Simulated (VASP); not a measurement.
# Local probes of CsSnBr3, part 3 of 3

Wanted: the field gradients at the nuclei of CsSnBr3. The cell has space group Pm-3m, a computed entry that need not be the common form of this compound. The start is a computed cell from the Materials Project.

VASP 6.6.1, plane waves and PAW; the level of theory is named at each step.

So far. Step 5 (Local probes at PBE): The largest gradient is 240.2 V/Å², at Br3. Step 5 (Local probes at PBE): The run ends at a pressure of 0.47 GPa.

### 6. Local probes at PBEsol

This step: PBEsol; plane waves and PAW (Cs_sv, Sn_d, Br) (VASP 6.6.1).

Field gradients probe the charge near the nuclei, so LASPH is on and the cutoff is at least 1.4 times the default of the data sets; this run is at PBEsol.

Contents of INCAR:

```
SYSTEM = CsSnBr3
PREC = Accurate
ENCUT = 400
EDIFF = 1E-07
NELM = 100
ISMEAR = -1
SIGMA = 0.05
LREAL = .FALSE.
ALGO = Normal
GGA = PS
NBANDS = 28
LORBIT = 11
LWAVE = .FALSE.
LCHARG = .FALSE.
KPAR = 2
LEFG = .TRUE.
ICORELEVEL = 1
LASPH = .TRUE.
```

Contents of POSCAR:

```
CsSnBr3
1.0
    5.8390056100      0.0000000000      0.0000000000
    0.0000000000      5.8390056100      0.0000000000
    0.0000000000      0.0000000000      5.8390056100
Cs Sn Br
1 1 3
Direct
    0.0000000000      0.0000000000      0.0000000000
    0.5000000000      0.5000000000      0.5000000000
    0.5000000000      0.0000000000      0.5000000000
    0.5000000000      0.5000000000      0.0000000000
    0.0000000000      0.5000000000      0.5000000000
```

Contents of KPOINTS:

```
Automatic mesh
0
Gamma
5 5 5
0 0 0
```

PAW data sets: Cs_sv, Sn_d and Br (PBE family, release 64).

The run is started by

```console
$ mpirun -np 2 vasp_std
```

Log:

```text
[banner, memory and clock lines left out]
running    2 mpi-ranks, on    1 nodes
 distrk:  each k-point on    1 cores,    2 groups
 distr:  one band on    1 cores,    1 groups

 POSCAR found type information on POSCAR CsSnBr
 POSCAR found :  3 types and       5 ions
 [... a notice as in an earlier step ...]

 LDA part: xc-table for (Slater+PW92), standard interpolation
 POSCAR, INCAR and KPOINTS ok, starting setup
 FFT: planning ... GRIDC
 FFT: planning ... GRID_SOFT
 FFT: planning ... GRID
 WAVECAR not read
 entering main loop
       N       E                     dE             d eps       ncg     rms          rms(c)
DAV:   1     0.355403124915E+03    0.35540E+03   -0.16762E+04   560   0.127E+03
DAV:   2     0.298820532655E+02   -0.32552E+03   -0.31340E+03   676   0.302E+02
DAV:   3    -0.154201443977E+02   -0.45302E+02   -0.44872E+02   640   0.123E+02
DAV:   4    -0.172052672777E+02   -0.17851E+01   -0.17761E+01   688   0.300E+01
DAV:   5    -0.172498708627E+02   -0.44604E-01   -0.44563E-01   720   0.435E+00    0.534E+00
DAV:   6    -0.168431919607E+02    0.40668E+00   -0.74491E-01   752   0.491E+00    0.300E+00
DAV:   7    -0.168109195817E+02    0.32272E-01   -0.31382E-01   748   0.259E+00    0.976E-01
DAV:   8    -0.168154262950E+02   -0.45067E-02   -0.38500E-02   676   0.181E+00    0.159E-01
DAV:   9    -0.168157512591E+02   -0.32496E-03   -0.36404E-03   816   0.425E-01    0.753E-02
DAV:  10    -0.168160518295E+02   -0.30057E-03   -0.56102E-04   692   0.116E-01    0.414E-02
DAV:  11    -0.168160899312E+02   -0.38102E-04   -0.15271E-04   676   0.841E-02    0.113E-02
DAV:  12    -0.168160934503E+02   -0.35191E-05   -0.19247E-05   736   0.257E-02    0.943E-03
DAV:  13    -0.168160935897E+02   -0.13946E-06   -0.81911E-07   728   0.528E-03    0.428E-03
DAV:  14    -0.168160935153E+02    0.74389E-07   -0.99924E-07   772   0.828E-03
ion   1
     0.0000000    -0.0000000    -0.0000000     0.0000000     0.0000000    -0.0000000
     0.0000593    -0.0000000    -0.0000000     0.0000000     0.0000000    -0.0000000
     0.0000817    -0.0000000    -0.0000000     0.0000000     0.0000000    -0.0000000
     0.0001125    -0.0000000    -0.0000000     0.0000000     0.0000000    -0.0000000
     0.0001549    -0.0000000    -0.0000000     0.0000000     0.0000000    -0.0000000

     0.0000000    -0.0000000    -0.0000000     0.0000000     0.0000000    -0.0000000
     0.0000593    -0.0000000    -0.0000000     0.0000000     0.0000000    -0.0000000
     0.0000817    -0.0000000    -0.0000000     0.0000000     0.0000000    -0.0000000
     0.0001125    -0.0000000    -0.0000000     0.0000000     0.0000000    -0.0000000
     0.0001549    -0.0000000    -0.0000000     0.0000000     0.0000000    -0.0000000

ion   2
     0.0000000     0.0000000    -0.0000000     0.0000000     0.0000000     0.0000000
     0.0000571     0.0000000    -0.0000000     0.0000000     0.0000000     0.0000000
     0.0000787     0.0000000    -0.0000000     0.0000000     0.0000000     0.0000000
     0.0001083     0.0000000    -0.0000000     0.0000000     0.0000000     0.0000000
     0.0001492     0.0000000    -0.0000000     0.0000000     0.0000000     0.0000000

     0.0000000    -0.0000000     0.0000000     0.0000000     0.0000000    -0.0000000
     0.0000571    -0.0000000     0.0000000     0.0000000     0.0000000    -0.0000000
     0.0000787    -0.0000000     0.0000000     0.0000000     0.0000000    -0.0000000
     0.0001083    -0.0000000     0.0000000     0.0000000     0.0000000    -0.0000000
     0.0001492    -0.0000000     0.0000000     0.0000000     0.0000000    -0.0000000

ion   3
     0.0000000     0.0000000    -0.0000000     1.7350463     0.0000000     3.0051884
     0.0000501     0.0000000    -0.0000000     1.7350463     0.0000000     3.0051884
     0.0000689     0.0000000    -0.0000000     1.7350463     0.0000000     3.0051883
     0.0000949     0.0000000    -0.0000000     1.7350463     0.0000000     3.0051883
     0.0001307     0.0000000    -0.0000000     1.7350462     0.0000000     3.0051882

     0.0000000     0.0000000    -0.0000000    96.5833582     0.0000000   167.2872836
     0.0000501     0.0000000    -0.0000000    96.5787578     0.0000000   167.2793154
     0.0000689     0.0000000    -0.0000000    96.5761891     0.0000000   167.2748663
     0.0000949     0.0000000    -0.0000000    96.5720315     0.0000000   167.2676652
     0.0001307     0.0000000    -0.0000000    96.5653351     0.0000000   167.2560667

ion   4
     0.0000000    -0.0000000    -0.0000000    -3.4700926     0.0000000     0.0000000
     0.0000501    -0.0000000    -0.0000000    -3.4700926     0.0000000     0.0000000
     0.0000689    -0.0000000    -0.0000000    -3.4700926     0.0000000     0.0000000
     0.0000949    -0.0000000    -0.0000000    -3.4700926     0.0000000     0.0000000
     0.0001307    -0.0000000    -0.0000000    -3.4700925     0.0000000     0.0000000

     0.0000000    -0.0000000     0.0000000  -193.1667165     0.0000000     0.0000000
     0.0000501    -0.0000000     0.0000000  -193.1575155     0.0000000     0.0000000
     0.0000689    -0.0000000     0.0000000  -193.1523782     0.0000000     0.0000000
     0.0000949    -0.0000000     0.0000000  -193.1440631     0.0000000     0.0000000
     0.0001307    -0.0000000     0.0000000  -193.1306702     0.0000000     0.0000000

ion   5
     0.0000000    -0.0000000    -0.0000000     1.7350463     0.0000000    -3.0051884
     0.0000501    -0.0000000    -0.0000000     1.7350463     0.0000000    -3.0051884
     0.0000689    -0.0000000    -0.0000000     1.7350463     0.0000000    -3.0051883
     0.0000949    -0.0000000    -0.0000000     1.7350463     0.0000000    -3.0051883
     0.0001307    -0.0000000    -0.0000000     1.7350462     0.0000000    -3.0051882

     0.0000000     0.0000000    -0.0000000    96.5833582    -0.0000000  -167.2872836
     0.0000501     0.0000000    -0.0000000    96.5787578    -0.0000000  -167.2793154
     0.0000689     0.0000000    -0.0000000    96.5761891    -0.0000000  -167.2748663
     0.0000949     0.0000000    -0.0000000    96.5720315    -0.0000000  -167.2676652
     0.0001307     0.0000000    -0.0000000    96.5653351    -0.0000000  -167.2560667

   1 F= -.16816094E+02 E0= -.16816094E+02  d E =-.396260E-08
```

Wall time 39 s (2 MPI ranks of AMD EPYC 7R43, shared host); peak memory 0.44 GiB.

OUTCAR, selected parts (step 6):

```text
   NELECT =      44.0000    total number of electrons

 the core state eigenenergies are
   1-  1s -35783.6357  2s  -5607.0360  2p  -5028.4296  3s  -1160.4495  3p   -974.3504
       3d   -701.4503  4s   -213.5889  4p   -154.1113  4d    -67.5898
   2-  1s -29001.6046  2s  -4373.0535  2p  -3924.6816  3s   -839.2395  3p   -692.7879
       3d   -467.5035  4s   -128.0915  4p    -83.8653
   3-  1s -13308.5916  2s  -1725.1448  2p  -1520.5342  3s   -230.4412  3p   -165.8599
       3d    -59.1217
   4-  1s -13308.5916  2s  -1725.1448  2p  -1520.5342  3s   -230.4412  3p   -165.8599
       3d    -59.1217
   5-  1s -13308.5916  2s  -1725.1448  2p  -1520.5342  3s   -230.4412  3p   -165.8599
       3d    -59.1217

 E-fermi :   2.0134

 k-point     1 :       0.0000    0.0000    0.0000
  band No.  band energies     occupation
    ...
     18      -0.9455      2.00000
     19      -0.9455      2.00000
     20      -0.8145      2.00000
     21      -0.8145      2.00000
     22      -0.8145      2.00000
     23       4.1743      0.00000
     24       5.2665      0.00000
     25       5.2665      0.00000
     26       5.9022      0.00000
     27       5.9022      0.00000
    ...

  Total       -1.1418428     -1.1418428     -1.1418428      0.0000000      0.0000000     -0.0000000
  in kB       -9.1896769     -9.1896769     -9.1896769      0.0000000      0.0000000     -0.0000000
  external PRESSURE =      -9.1896769 kB  Pullay stress =       0.0000000 kB

  FREE ENERGIE OF THE ION-ELECTRON SYSTEM (eV)
  ---------------------------------------------------
  free  energy   TOTEN  =       -16.8160935153 eV

  energy  without entropy=      -16.8160935114  energy(sigma->0) =      -16.81609351

 Electric field gradients after diagonalization (V/A^2)
 (convention: |V_zz| > |V_xx| > |V_yy|)
----------------------------------------------------------------------
 ion       V_xx      V_yy      V_zz     asymmetry (V_yy - V_xx)/ V_zz
----------------------------------------------------------------------
   1       0.000     0.000    -0.000       0.218
   2       0.000     0.000     0.000      -0.085
   3    -122.053  -122.053   244.107       0.000
   4    -122.053  -122.053   244.107       0.000
   5    -122.053  -122.053   244.107       0.000
----------------------------------------------------------------------

[... 9 parts as in an earlier step ...]

[... 8 further parts left out ...]
```

This step gave:

* free energy (TOTEN): -16.82 eV
* Fermi energy: 2.013 eV
* pressure: -0.9190 GPa

Electric field gradients, by row:

```csv
atom,Vxx (V/Å²),Vyy (V/Å²),Vzz (V/Å²),asymmetry
Cs1,0,0,0,-
Sn2,0,0,0,-
Br3,-122.1,-122.1,244.1,0
Br4,-122.1,-122.1,244.1,0
Br5,-122.1,-122.1,244.1,0
```

The largest gradient is 244.1 V/Å², at Br3.

The run ends at a pressure of -0.92 GPa.

### 7. Summary

This step: electric field gradients, LDA, PBE, PBEsol; plane waves and PAW (VASP 6.6.1).

This step runs nothing: it gathers the runs above.

Cost is wall time times ranks on a shared host. EFG, by row:

| functional | Vzz Cs1 (V/Å²) | Vzz Sn2 (V/Å²) | Vzz Br3 (V/Å²) | cost (core minutes) |
| --- | --- | --- | --- | --- |
| LDA | 0 | 0 | 238.6 | 1 |
| PBE | 0 | 0 | 240.2 | 1.37 |
| PBEsol | 0 | 0 | 244.1 | 1.3 |

### 8. What came out

| Quantity | Value |
| --- | --- |
| LDA | largest \|Vzz\| 239 V/Å² |
| PBE | largest \|Vzz\| 240 V/Å² |
| PBEsol | largest \|Vzz\| 244 V/Å² |

The largest field gradient is that at Br3, Vzz = 239 V/Å² at LDA, with an asymmetry of 0.00. On that site the functionals span 239 to 244 V/Å², at costs of 1 to 1.4 core minutes. For isotopes with a quadrupole moment, the coupling follows from Vzz times that moment. Not tabulated here, as repeats of values shown or as unfit to read for their mesh, reference level or band range: gaps (changed settings, local probes, relaxation); core levels (changed settings, local probes).

[Lines on the potential files, build, host, timing and source positions are cut from VASP's logs without a mark.]

[Logs are printed without paths, hosts, clocks, repeated set-up lines and the standing remarks that a program may print on its own settings, such as how far it seeks lower states.]

[Hosts, paths, dates, database ids (printed as entryN), source tags and the programs' standing remarks are cut or masked in the printed files.]
